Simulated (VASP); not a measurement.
# ScZn (Pm-3m) in VASP: settings compared, part 2 of 2

VASP 6.6.1. The steps go on from the part before.

### 4 Relaxation of cell and atoms, PBEsol+D3(BJ)

INCAR reads:

```
SYSTEM = ScZn
  ALGO = Normal
  EDIFF = 1E-7
  EDIFFG = -0.01
  ENCUT = 500
  GGA = PS
  GGA_COMPAT = .False.
  IBRION = 2
  ISIF = 3
  ISMEAR = 1
  IVDW = 12
  LASPH = .True.
  LCHARG = .False.
  LREAL = .False.
  LWAVE = .False.
  NELM = 120
  NELMIN = 4
  NSW = 60
  PREC = Accurate
  SIGMA = 0.1
```

KPOINTS reads:

```
k-points
0
Gamma
  10 10 10
  0 0 0
```

POSCAR reads:

```
ScZn
1.0
    3.3500000000      0.0000000000      0.0000000000
    0.0000000000      3.3500000000      0.0000000000
    0.0000000000      0.0000000000      3.3500000000
Sc Zn
1 1
Direct
    0.0000000000      0.0000000000      0.0000000000
    0.5000000000      0.5000000000      0.5000000000
```

Potentials or basis: VASP PAW PBE potentials, release 64 (Sc_sv, Zn).

On the command line:

```
$ cat potpaw_PBE.64/Sc_sv/POTCAR potpaw_PBE.64/Zn/POTCAR > POTCAR
$ mpirun -np 1 vasp_std > vasp.out
```

OUTCAR:

```text
SYSTEM = ScZn
   EDIFF = 1E-7
   EDIFFG = -0.01
   ENCUT = 500
   GGA = PS
   IBRION = 2
   ISIF = 3
   ISMEAR = 1
   IVDW = 12
   LASPH = .True.
   LREAL = .False.
   NELM = 120
   NELMIN = 4
   NSW = 60
   PREC = Accurate
 IVDW          = 12

 ion  position               nearest neighbor table
   1  0.000  0.000  0.000-   2 2.90   2 2.90   2 2.90   2 2.90   2 2.90   2 2.90   2 2.90   2 2.90

   2  0.500  0.500  0.500-   1 2.90   1 2.90   1 2.90   1 2.90   1 2.90   1 2.90   1 2.90   1 2.90

  LATTYP: Found a simple cubic cell.
 ALAT       =     3.3500000000

  Lattice vectors:

 A1 = (   3.3500000000,   0.0000000000,   0.0000000000)
 A2 = (   0.0000000000,   3.3500000000,   0.0000000000)
 A3 = (   0.0000000000,   0.0000000000,   3.3500000000)

Analysis of symmetry for initial positions (statically):
=====================================================================
 Subroutine PRICEL returns:
 Original cell was already a primitive cell.

 Routine SETGRP: Setting up the symmetry group for a
 simple cubic supercell.

 Subroutine GETGRP returns: Found 48 space group operations
 (whereof 48 operations were pure point group operations)
 out of a pool of 48 trial point group operations.

The static configuration has the point symmetry O_h .

Analysis of symmetry for dynamics (positions and initial velocities):
=====================================================================
 Subroutine PRICEL returns:
 Original cell was already a primitive cell.

 Routine SETGRP: Setting up the symmetry group for a
 simple cubic supercell.

 Subroutine GETGRP returns: Found 48 space group operations
 (whereof 48 operations were pure point group operations)
 out of a pool of 48 trial point group operations.

The dynamic configuration has the point symmetry O_h .

 Subroutine INISYM returns: Found 48 space group operations
 (whereof 48 operations are pure point group operations),
 and found     1 'primitive' translations

----------------------------------------------------------------------------------------

                                     Primitive cell

[... 105 lines left out ...]
   ISMEAR =     1;   SIGMA  =   0.10  broadening in eV -4-tet -1-fermi 0-gaus
   EFERMI_NEDOS =   21; number of points for ismear=-14 and -15
   IALGO  =     38    algorithm
   IMIX   =      4    mixing-type and parameters
     AMIX     =   0.40;   BMIX     =  1.00
     AMIX_MAG =   1.60;   BMIX_MAG =  1.00
  volume/ion in A,a.u.               =      18.80       126.85
  Fermi-wavevector in a.u.,A,eV,Ry     =   1.389758  2.626263 26.278678  1.931428
  Thomas-Fermi vector in A             =   2.513758
   LORBIT       =      0    0 simple, 1 ext, 2 COOP (PROOUT), +10 PAW based schemes
   GGA     = PS    functional components
   LHFCALC =     F    Hartree Fock is set to
   AEXX    =    0.0000 exact exchange contribution
   IVDW    =    12    specifies the selected vdW correction
   LEPSILON=     F    determine dielectric tensor
   LRPA    =     F    only Hartree local field effects (RPA)
 conjugate gradient relaxation of ions
 non-spin polarized calculation
 Methfessel and Paxton  Order N= 1 SIGMA  =   0.10
  energy-cutoff  :      500.00
  volume of cell :       37.60
 maximum number of plane-waves:       972
   NGX = 13   NGY = 13   NGZ = 13

--------------------------------------- Ionic step        1  -------------------------------------------

 number of electron      22.9999980 magnetization

 Free energy of the ion-electron system (eV)
  ---------------------------------------------------
  ext. energy  EPLUGINS =         0.00000000
  ---------------------------------------------------
  free energy    TOTEN  =        -8.94441630 eV

  energy without entropy =       -8.94539150  energy(sigma->0) =       -8.94474137

 E-fermi :   3.5309     XC(G=0): -10.9315

 val. band max:        3.5234396916   @ k =   0.5000   0.3000   0.1000
 cond. band min:       3.5402537970   @ k =   0.1000   0.0000   0.0000
 fundamental gap:      0.0168141054
 Fermi energy:         3.5308965249

 k-point     1 :       0.0000    0.0000    0.0000
  band No.  band energies     occupation
      1     -45.9560      2.00000
      2     -24.5905      2.00000
      3     -24.5905      2.00000
      4     -24.5905      2.00000
      5      -4.0920      2.00000
      6      -3.6028      2.00000
      7      -3.6028      2.00000
      8      -3.3118      2.00000
      9      -3.3118      2.00000
     10      -3.3118      2.00000
     11       3.6004      0.08364
     12       3.6004      0.08364
     13       6.4193      0.00000
     14       6.4193      0.00000
[... 494 lines left out ...]
--------------------------------------- Ionic step        3  -------------------------------------------

 number of electron      23.0000002 magnetization

 Free energy of the ion-electron system (eV)
  ---------------------------------------------------
  ext. energy  EPLUGINS =         0.00000000
  ---------------------------------------------------
  free energy    TOTEN  =        -8.93961445 eV

  energy without entropy =       -8.93963451  energy(sigma->0) =       -8.93962113

 E-fermi :   4.0651     XC(G=0): -11.3436

 val. band max:        4.0589811777   @ k =   0.5000   0.3000   0.1000
 cond. band min:       4.0674543354   @ k =   0.1000   0.0000   0.0000
 fundamental gap:      0.0084731578
 Fermi energy:         4.0650706979

 k-point     1 :       0.0000    0.0000    0.0000
  band No.  band energies     occupation
      1     -45.1687      2.00000
      2     -23.7971      2.00000
      3     -23.7971      2.00000
      4     -23.7971      2.00000
      5      -3.9096      2.00000
      6      -3.2575      2.00000
      7      -3.2575      2.00000
      8      -2.8950      2.00000
      9      -2.8950      2.00000
     10      -2.8950      2.00000
     11       4.1240      0.16989
     12       4.1240      0.16989
     13       7.2733      0.00000
     14       7.2733      0.00000
[... 448 lines left out ...]
  FREE ENERGIE OF THE ION-ELECTRON SYSTEM (eV)
  ---------------------------------------------------
  free  energy   TOTEN  =        -9.8114381044 eV

  energy  without entropy=       -9.8114581689  energy(sigma->0) =       -9.81144479

 reached required accuracy - stopping structural energy minimisation
```

Run time: 83 s. Hardware: 1 thread of Intel Xeon 8259CL, shared host; peak memory 0.17 GiB.

What came out:

```
Free energy                           : -9.8114 eV
Relaxed volume                        : 17.25 Å³/atom
Relaxed cell                          : a = 3.255 Å, b = 3.255 Å, c = 3.255 Å, α = 90.00°, β = 90.00°, γ = 90.00°
Space group after relaxing (to 0.1 Å) : Pm-3m (No. 221)
Energy gained by relaxing             : 34.6 meV/atom
Ionic steps                           : 3
Pressure after relaxing               : 0.0 GPa
Band gap on the k mesh                : zero (an odd number of electrons rules out a gap without spin polarisation)
Dispersion energy per atom            : -0.436 eV
```

The path:
```
step  energy change (eV)  largest force (eV/Å)  pressure (GPa)  volume (Å³)
   1              0.0000                0.0000           -6.62        37.60
   2             -0.0608                0.0000            2.81        33.53
   3             -0.0691                0.0000            0.01        34.49
```

Final structure:
```xyz
2
Lattice="3.2552 0.0000 0.0000 0.0000 3.2552 0.0000 0.0000 0.0000 3.2552" Properties=species:S:1:pos:R:3 pbc="T T T"
Sc    0.0000    0.0000    0.0000
Zn    1.6276    1.6276    1.6276
```

Caveat: the PAW data sets were made with another functional, which shifts forces and pressure a little.

### 5 Summary

| level | potentials or basis | gap on the mesh (eV) | pressure (GPa) | relaxed volume (Å³/atom) |
| --- | --- | --- | --- | --- |
| LDA | VASP PAW LDA potentials, release 64 (Sc_sv, Zn) | none | 0.0 | 17.35 |
| PBEsol | VASP PAW PBE potentials, release 64 (Sc_sv, Zn) | none | 0.0 | 18.04 |
| PBEsol+D3(BJ) | VASP PAW PBE potentials, release 64 (Sc_sv, Zn) | none | 0.0 | 17.25 |

Alike in all rows: task relaxation of cell and atoms; no spin polarisation; cell relaxed; k mesh 10 × 10 × 10; cutoff (eV) 500; smearing methfessel-paxton 0.1 eV.

Caveats: the PAW data sets were made with another functional, which shifts forces and pressure a little (at least some runs).

Absolute energies hang on the potentials; compare differences alone.
